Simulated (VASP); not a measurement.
# HfTiMo4 (F-43m) in VASP: notebook

The runs below take HfTiMo4 through single point, with PBEsol.

All numbers are computed with VASP 6.6.1; they aren't measurements. Logs are shortened: lines on timing, memory, paths and dates and some standing lists are left out, and cuts for length are marked.

### Step 1. The cell of the first run

The structure is cubic, space group F-43m (No. 216). Conventional cell: a = 7.308 Å, b = 7.308 Å, c = 7.308 Å, α = 90.00°, β = 90.00°, γ = 90.00°. Within 4.0 Å of Hf (site symmetry -43m) lie 12 Mo at 3.03 Å and 4 Ti at 3.16 Å. Within 4.0 Å of Ti (site symmetry -43m) lie 12 Mo at 3.03 Å and 4 Hf at 3.16 Å. Within 3.4 Å of Mo (site symmetry 3m) lie 6 Mo at 2.58 to 2.59 Å and 3 Ti at 3.03 Å and 3 Hf at 3.03 Å.

### Step 2. Single point, PBEsol

INCAR reads:

```
  ALGO = Normal
  EDIFF = 1E-6
  ENCUT = 500
  GGA = PS
  GGA_COMPAT = F
  ISIF = 2
  ISMEAR = -1
  LASPH = T
  LCHARG = F
  LREAL = F
  LWAVE = F
  NBANDS = 48
  NELM = 120
  PREC = Accurate
  SIGMA = 0.1
```

KPOINTS reads:

```
k-points
0
Gamma
  5 5 5
```

POSCAR reads:

```
HfTiMo4
1.0
    0.0000000000      3.6539354952      3.6539354952
    3.6539354952      0.0000000000      3.6539354952
    3.6539354952      3.6539354952      0.0000000000
Hf Ti Mo
1 1 4
Direct
    0.7500000000      0.7500000000      0.7500000000
    0.0000000000      0.0000000000      0.0000000000
    0.3749120000      0.3749120000      0.3749120000
    0.8752640000      0.3749120000      0.3749120000
    0.3749120000      0.3749120000      0.8752640000
    0.3749120000      0.8752640000      0.3749120000
```

Potentials or basis: VASP PAW PBE potentials, release 64 (Hf_pv, Ti_sv, Mo_sv).

Started as:

```bash
> cat potpaw_PBE.64/Hf_pv/POTCAR potpaw_PBE.64/Ti_sv/POTCAR potpaw_PBE.64/Mo_sv/POTCAR > POTCAR
> mpirun -np 1 vasp_std > vasp.out
```

OUTCAR:

```text
EDIFF = 1E-6
   ENCUT = 500
   GGA = PS
   ISIF = 2
   ISMEAR = -1
   LASPH = T
   LREAL = F
   NELM = 120
   PREC = Accurate

 ion  position               nearest neighbor table
   1  0.750  0.750  0.750-   4 3.03   5 3.03   6 3.03   3 3.03   3 3.03   3 3.03   6 3.03   4 3.03
                             6 3.03   5 3.03   4 3.03   5 3.03   2 3.16   2 3.16   2 3.16   2 3.16
   2  0.000  0.000  0.000-   4 3.03   6 3.03   4 3.03   5 3.03   5 3.03   6 3.03   3 3.03   3 3.03
                             3 3.03   4 3.03   5 3.03   6 3.03   1 3.16   1 3.16   1 3.16   1 3.16
   3  0.375  0.375  0.375-   4 2.58   5 2.58   6 2.58   4 2.59   6 2.59   5 2.59   2 3.03   2 3.03
                             2 3.03   1 3.03   1 3.03   1 3.03
   4  0.875  0.375  0.375-   3 2.58   5 2.58   6 2.58   6 2.59   5 2.59   3 2.59   2 3.03   2 3.03
                             2 3.03   1 3.03   1 3.03   1 3.03
   5  0.375  0.375  0.875-   3 2.58   4 2.58   6 2.58   6 2.59   4 2.59   3 2.59   2 3.03   2 3.03
                             2 3.03   1 3.03   1 3.03   1 3.03
   6  0.375  0.875  0.375-   3 2.58   4 2.58   5 2.58   4 2.59   5 2.59   3 2.59   2 3.03   2 3.03
                             2 3.03   1 3.03   1 3.03   1 3.03

  LATTYP: Found a face centered cubic cell.
 ALAT       =     7.3078709904

  Lattice vectors:

 A1 = (   0.0000000000,   3.6539354952,   3.6539354952)
 A2 = (   3.6539354952,   0.0000000000,   3.6539354952)
 A3 = (   3.6539354952,   3.6539354952,   0.0000000000)

Analysis of symmetry for initial positions (statically):
=====================================================================
 Subroutine PRICEL returns:
 Original cell was already a primitive cell.

 Routine SETGRP: Setting up the symmetry group for a
 face centered cubic supercell.

 Subroutine GETGRP returns: Found 24 space group operations
 (whereof 24 operations were pure point group operations)
 out of a pool of 48 trial point group operations.

The static configuration has the point symmetry T_d .

Analysis of symmetry for dynamics (positions and initial velocities):
=====================================================================
 Subroutine PRICEL returns:
 Original cell was already a primitive cell.

 Routine SETGRP: Setting up the symmetry group for a
 face centered cubic supercell.

 Subroutine GETGRP returns: Found 24 space group operations
 (whereof 24 operations were pure point group operations)
 out of a pool of 48 trial point group operations.

The dynamic configuration has the point symmetry T_d .

[... 94 lines left out ...]
   NSW    =      0    number of steps for IOM
   IBRION =     -1    ionic relax: 0-MD 1-quasi-New 2-CG
   NFREE  =      0    steps in history (QN), initial steepest desc. (CG)
   ISIF   =      2    stress and relaxation
   ISYM   =      2    0-nonsym 1-usesym 2-fastsym
   POTIM  = 0.5000    time-step for ionic-motion
   TEBEG  =    0.0;   TEEND  =   0.0 temperature during run
   PSTRESS=    0.0 pullay stress
   NELECT =      78.0000    total number of electrons
   NUPDOWN=      -1.0000    fix difference up-down
   EMIN   =  10.00;   EMAX   =-10.00  energy-range for DOS
   EFERMI =   0.00;   METHOD = LEGACY
   ISMEAR =    -1;   SIGMA  =   0.10  broadening in eV -4-tet -1-fermi 0-gaus
   EFERMI_NEDOS =   21; number of points for ismear=-14 and -15
   IALGO  =     38    algorithm
   IMIX   =      4    mixing-type and parameters
     AMIX     =   0.40;   BMIX     =  1.00
     AMIX_MAG =   1.60;   BMIX_MAG =  1.00
  volume/ion in A,a.u.               =      16.26       109.74
  Fermi-wavevector in a.u.,A,eV,Ry     =   1.519388  2.871228 31.409611  2.308541
  Thomas-Fermi vector in A             =   2.628381
   LORBIT       =      0    0 simple, 1 ext, 2 COOP (PROOUT), +10 PAW based schemes
   GGA     = PS    functional components
   LHFCALC =     F    Hartree Fock is set to
   AEXX    =    0.0000 exact exchange contribution
   IVDW    =     0    specifies the selected vdW correction
   LEPSILON=     F    determine dielectric tensor
   LRPA    =     F    only Hartree local field effects (RPA)
 non-spin polarized calculation
  energy-cutoff  :      500.00
  volume of cell :       97.57
 maximum number of plane-waves:      2501
 NGX is ok and might be reduce to    40
   NGX = 19   NGY = 19   NGZ = 19

 number of electron      77.9999994 magnetization

 Free energy of the ion-electron system (eV)
  ---------------------------------------------------
  ext. energy  EPLUGINS =         0.00000000
  ---------------------------------------------------
  free energy    TOTEN  =       -66.27022591 eV

  energy without entropy =      -66.15744863  energy(sigma->0) =      -66.21383727

 E-fermi :  10.3168     XC(G=0): -12.9724

 val. band max:       10.2000539811   @ k =   0.2000   0.0000   0.0000
 cond. band min:      10.3653351345   @ k =   0.4000   0.2000   0.0000
 fundamental gap:      0.1652811534
 Fermi energy:        10.3168380114

 k-point     1 :       0.0000    0.0000    0.0000
  band No.  band energies     occupation
      1     -50.4237      2.00000
      2     -49.9987      2.00000
      3     -49.9987      2.00000
      4     -49.9987      2.00000
      5     -46.3294      2.00000
      6     -26.0455      2.00000
[... 499 lines left out ...]
     47      12.7992      0.00000
     48      13.0249      0.00000

------------------------ aborting loop because EDIFF is reached ----------------------------------------

  FORCE on cell =-STRESS in cart. coord.  units (eV):
  Direction    XX          YY          ZZ          XY          YZ          ZX
  --------------------------------------------------------------------------------------
  -------------------------------------------------------------------------------------
  Total        6.2973666      6.2973666      6.2973666      0.0000000      0.0000000      0.0000000
  in kB      103.4086664    103.4086664    103.4086664      0.0000000      0.0000000      0.0000000
  external PRESSURE =     103.4086664 kB  Pullay stress =       0.0000000 kB

 VOLUME and BASIS-vectors are now :
 -----------------------------------------------------------------------------
  energy-cutoff  :      500.00
  volume of cell :       97.57
      direct lattice vectors                 reciprocal lattice vectors
     0.000000000  3.653935495  3.653935495    -0.136838759  0.136838759  0.136838759
     3.653935495  0.000000000  3.653935495     0.136838759 -0.136838759  0.136838759
     3.653935495  3.653935495  0.000000000     0.136838759  0.136838759 -0.136838759

 POSITION                                       TOTAL-FORCE (eV/Angst)
 -----------------------------------------------------------------------------------
      5.48090      5.48090      5.48090        -0.000000     -0.000000     -0.000000
      0.00000      0.00000      0.00000        -0.000000     -0.000000     -0.000000
      2.73981      2.73981      2.73981        -0.007353     -0.007353     -0.007353
      2.73981      4.56806      4.56806        -0.007353      0.007353      0.007353
      4.56806      4.56806      2.73981         0.007353      0.007353     -0.007353
      4.56806      2.73981      4.56806         0.007353     -0.007353      0.007353
 -----------------------------------------------------------------------------------
    total drift:                                0.000000      0.000000      0.000000

  FREE ENERGIE OF THE ION-ELECTRON SYSTEM (eV)
  ---------------------------------------------------
  free  energy   TOTEN  =       -66.2702259052 eV

  energy  without entropy=      -66.1574486311  energy(sigma->0) =      -66.21383727
```

stdout:

```text
POSCAR found type information on POSCAR HfTiMo
 POSCAR found :  3 types and       6 ions
 scaLAPACK will be used
 -----------------------------------------------------------------------------
|                                                                             |
|                                                                             |
|     You enforced a specific xc type in the INCAR file but a different       |
|     I HOPE YOU KNOW WHAT YOU ARE DOING!                                     |
|                                                                             |
 -----------------------------------------------------------------------------

 LDA part: xc-table for (Slater+PW92), standard interpolation
 POSCAR, INCAR and KPOINTS ok, starting setup
 FFT: planning ... GRIDC
 FFT: planning ... GRID_SOFT
 FFT: planning ... GRID
 WAVECAR not read
 entering main loop
```

Run time: 3.1 min. Hardware: 1 thread of Intel Xeon 8259CL, shared host; peak memory 0.26 GiB.

Results:

```yaml
Free_energy: -66.2702 eV
Pressure: 10.3 GPa
Largest_force: 0.013 eV/Å
Band_gap_on_the_k_mesh: zero (bands 39 and 40 overlap by 1.22 eV)
```

Forces on the atoms (eV/Å):
```
Hf   0.000  0.000  0.000
Ti   0.000  0.000  0.000
Mo  -0.007 -0.007 -0.007
Mo  -0.007  0.007  0.007
Mo   0.007  0.007 -0.007
Mo   0.007 -0.007  0.007
```

Levels at points of the mesh, in eV from the Fermi level:
```csv
k point,band 35,band 36,band 37,band 38,band 39,band 40,band 41,band 42
"(0.00, 0.00, 0.00)",-0.42,0.31,0.31,0.31,0.80,0.80,0.80,1.34
```

Caveat: the cell stands under pressure; the PAW data sets were made with another functional, which shifts forces and pressure a little; spin-orbit coupling is left out, which moves the levels of the heavy elements.

### Step 3. Single point, PBEsol

This run uses another cell than the first one, of 16.73 Å³/atom.

INCAR reads:

```
SYSTEM = HfTiMo4
PREC = Accurate ; ENCUT = 500
EDIFF = 1E-6 ; ISMEAR = -1
SIGMA = 0.1 ; LREAL = .FALSE.
LASPH = .TRUE. ; NELM = 120
ALGO = Normal ; ISIF = 2
LWAVE = .FALSE. ; LCHARG = .TRUE.
GGA = PS ; LELF = .TRUE.
LVHAR = .TRUE. ; NBANDS = 48
GGA_COMPAT = .FALSE.
```

KPOINTS reads:

```
Automatic mesh
0
G
  5 5 5
  0 0 0
```

POSCAR: that of step 2 with these lines changed.

```diff
@@ -2,5 +2,5 @@
 1.0
-    0.0000000000      3.6539354952      3.6539354952
-    3.6539354952      0.0000000000      3.6539354952
-    3.6539354952      3.6539354952      0.0000000000
+    0.0000000000      3.6889035098      3.6889035098
+    3.6889035098      0.0000000000      3.6889035098
+    3.6889035098      3.6889035098      0.0000000000
 Hf Ti Mo
```

Potentials or basis: VASP PAW PBE potentials, release 64 (Hf_pv, Ti_sv, Mo_sv).

Started as:

```bash
> cat potpaw_PBE.64/Hf_pv/POTCAR potpaw_PBE.64/Ti_sv/POTCAR potpaw_PBE.64/Mo_sv/POTCAR > POTCAR
> mpirun -np 1 vasp_std > vasp.out
```

OUTCAR:

```text
SYSTEM = HfTiMo4
   PREC = Accurate
   ENCUT = 500
   EDIFF = 1E-6
   ISMEAR = -1
   LREAL = .FALSE.
   LASPH = .TRUE.
   NELM = 120
   ISIF = 2
   GGA = PS

 ion  position               nearest neighbor table
   1  0.750  0.750  0.750-   4 3.06   5 3.06   6 3.06   3 3.06   3 3.06   3 3.06   6 3.06   4 3.06
                             6 3.06   5 3.06   5 3.06   4 3.06   2 3.19   2 3.19   2 3.19   2 3.19
   2  0.000  0.000  0.000-   4 3.06   6 3.06   4 3.06   5 3.06   5 3.06   6 3.06   3 3.06   3 3.06
                             3 3.06   6 3.06   4 3.06   5 3.06   1 3.19   1 3.19   1 3.19   1 3.19
   3  0.375  0.375  0.375-   4 2.61   5 2.61   6 2.61   4 2.61   6 2.61   5 2.61   2 3.06   2 3.06
                             2 3.06   1 3.06   1 3.06   1 3.06
   4  0.875  0.375  0.375-   3 2.61   5 2.61   6 2.61   6 2.61   5 2.61   3 2.61   2 3.06   2 3.06
                             2 3.06   1 3.06   1 3.06   1 3.06
   5  0.375  0.375  0.875-   3 2.61   4 2.61   6 2.61   6 2.61   4 2.61   3 2.61   2 3.06   2 3.06
                             2 3.06   1 3.06   1 3.06   1 3.06
   6  0.375  0.875  0.375-   3 2.61   4 2.61   5 2.61   4 2.61   5 2.61   3 2.61   2 3.06   2 3.06
                             2 3.06   1 3.06   1 3.06   1 3.06

  LATTYP: Found a face centered cubic cell.
 ALAT       =     7.3778070196

  Lattice vectors:

[... 179 lines left out ...]
  band No.  band energies     occupation
      1     -50.7914      2.00000
      2     -50.4097      2.00000
      3     -50.4097      2.00000
      4     -50.4097      2.00000
      5     -46.7785      2.00000
      6     -26.2863      2.00000
[... 499 lines left out ...]
     47      12.3353      0.00000
     48      12.5577      0.00000

------------------------ aborting loop because EDIFF is reached ----------------------------------------

  FORCE on cell =-STRESS in cart. coord.  units (eV):
  Direction    XX          YY          ZZ          XY          YZ          ZX
  --------------------------------------------------------------------------------------
  -------------------------------------------------------------------------------------
  Total        2.2608683      2.2608683      2.2608683     -0.0000000     -0.0000000      0.0000000
  in kB       36.0797874     36.0797874     36.0797874     -0.0000000     -0.0000000      0.0000000
  external PRESSURE =      36.0797874 kB  Pullay stress =       0.0000000 kB

 VOLUME and BASIS-vectors are now :
 -----------------------------------------------------------------------------
  energy-cutoff  :      500.00
  volume of cell :      100.40
      direct lattice vectors                 reciprocal lattice vectors
     0.000000000  3.688903510  3.688903510    -0.135541631  0.135541631  0.135541631
     3.688903510  0.000000000  3.688903510     0.135541631 -0.135541631  0.135541631
     3.688903510  3.688903510  0.000000000     0.135541631  0.135541631 -0.135541631

 POSITION                                       TOTAL-FORCE (eV/Angst)
 -----------------------------------------------------------------------------------
      5.53336      5.53336      5.53336        -0.000000     -0.000000     -0.000000
      0.00000      0.00000      0.00000        -0.000000     -0.000000     -0.000000
      2.76603      2.76603      2.76603        -0.005105     -0.005105     -0.005105
      2.76603      4.61178      4.61178        -0.005105      0.005105      0.005105
      4.61178      4.61178      2.76603         0.005105      0.005105     -0.005105
      4.61178      2.76603      4.61178         0.005105     -0.005105      0.005105
 -----------------------------------------------------------------------------------
    total drift:                               -0.000000     -0.000000      0.000000

  FREE ENERGIE OF THE ION-ELECTRON SYSTEM (eV)
  ---------------------------------------------------
  free  energy   TOTEN  =       -66.3930019644 eV

  energy  without entropy=      -66.2773536002  energy(sigma->0) =      -66.33517778
```

OSZICAR:

```text
N       E                     dE             d eps       ncg     rms          rms(c)
DAV:   1     0.989134258592E+03    0.98913E+03   -0.43995E+04   960   0.171E+03
DAV:   2    -0.890955150581E+01   -0.99804E+03   -0.96768E+03  1024   0.545E+02
DAV:   3    -0.694922088747E+02   -0.60583E+02   -0.57167E+02  1400   0.125E+02
[... 15 lines left out ...]
DAV:  19    -0.663931580108E+02    0.44550E-03   -0.51374E-04  1264   0.102E-01    0.173E-01
DAV:  20    -0.663930389384E+02    0.11907E-03   -0.17826E-04  1280   0.566E-02    0.794E-02
DAV:  21    -0.663930154851E+02    0.23453E-04   -0.24773E-05  1344   0.209E-02    0.460E-02
DAV:  22    -0.663930018972E+02    0.13588E-04   -0.48058E-05  1216   0.306E-02    0.438E-03
DAV:  23    -0.663930019644E+02   -0.67133E-07   -0.13527E-06   888   0.527E-03
   1 F= -.66393002E+02 E0= -.66335178E+02  d E =-.115648E+00
```

stdout:

```text
POSCAR found type information on POSCAR HfTiMo
 POSCAR found :  3 types and       6 ions
 scaLAPACK will be used
 -----------------------------------------------------------------------------
|                                                                             |
|                                                                             |
|     You enforced a specific xc type in the INCAR file but a different       |
|     I HOPE YOU KNOW WHAT YOU ARE DOING!                                     |
|                                                                             |
 -----------------------------------------------------------------------------

 LDA part: xc-table for (Slater+PW92), standard interpolation
 POSCAR, INCAR and KPOINTS ok, starting setup
 FFT: planning ... GRIDC
 FFT: planning ... GRID_SOFT
 FFT: planning ... GRID
 WAVECAR not read
 entering main loop
```

It took 2.8 min on 1 thread of Intel Xeon 8259CL, shared host; peak memory 0.26 GiB.

What came out:

```
Free energy            : -66.3930 eV
Pressure               : 3.6 GPa
Largest force          : 0.009 eV/Å
Band gap on the k mesh : zero (bands 39 and 40 overlap by 1.18 eV)
```

Forces in eV/Å, atoms in the order of the input:
```
Hf   0.000  0.000  0.000
Ti   0.000  0.000  0.000
Mo  -0.005 -0.005 -0.005
Mo  -0.005  0.005  0.005
Mo   0.005  0.005 -0.005
Mo   0.005 -0.005  0.005
```

Levels at points of the mesh, in eV from the Fermi level:
```tsv
k point	band 36	band 37	band 38	band 39	band 40	band 41
(0.00, 0.00, 0.00)	0.30	0.30	0.30	0.81	0.81	0.81
```

Caveat: the cell stands under pressure; the PAW data sets were made with another functional, which shifts forces and pressure a little; spin-orbit coupling is left out, which moves the levels of the heavy elements.
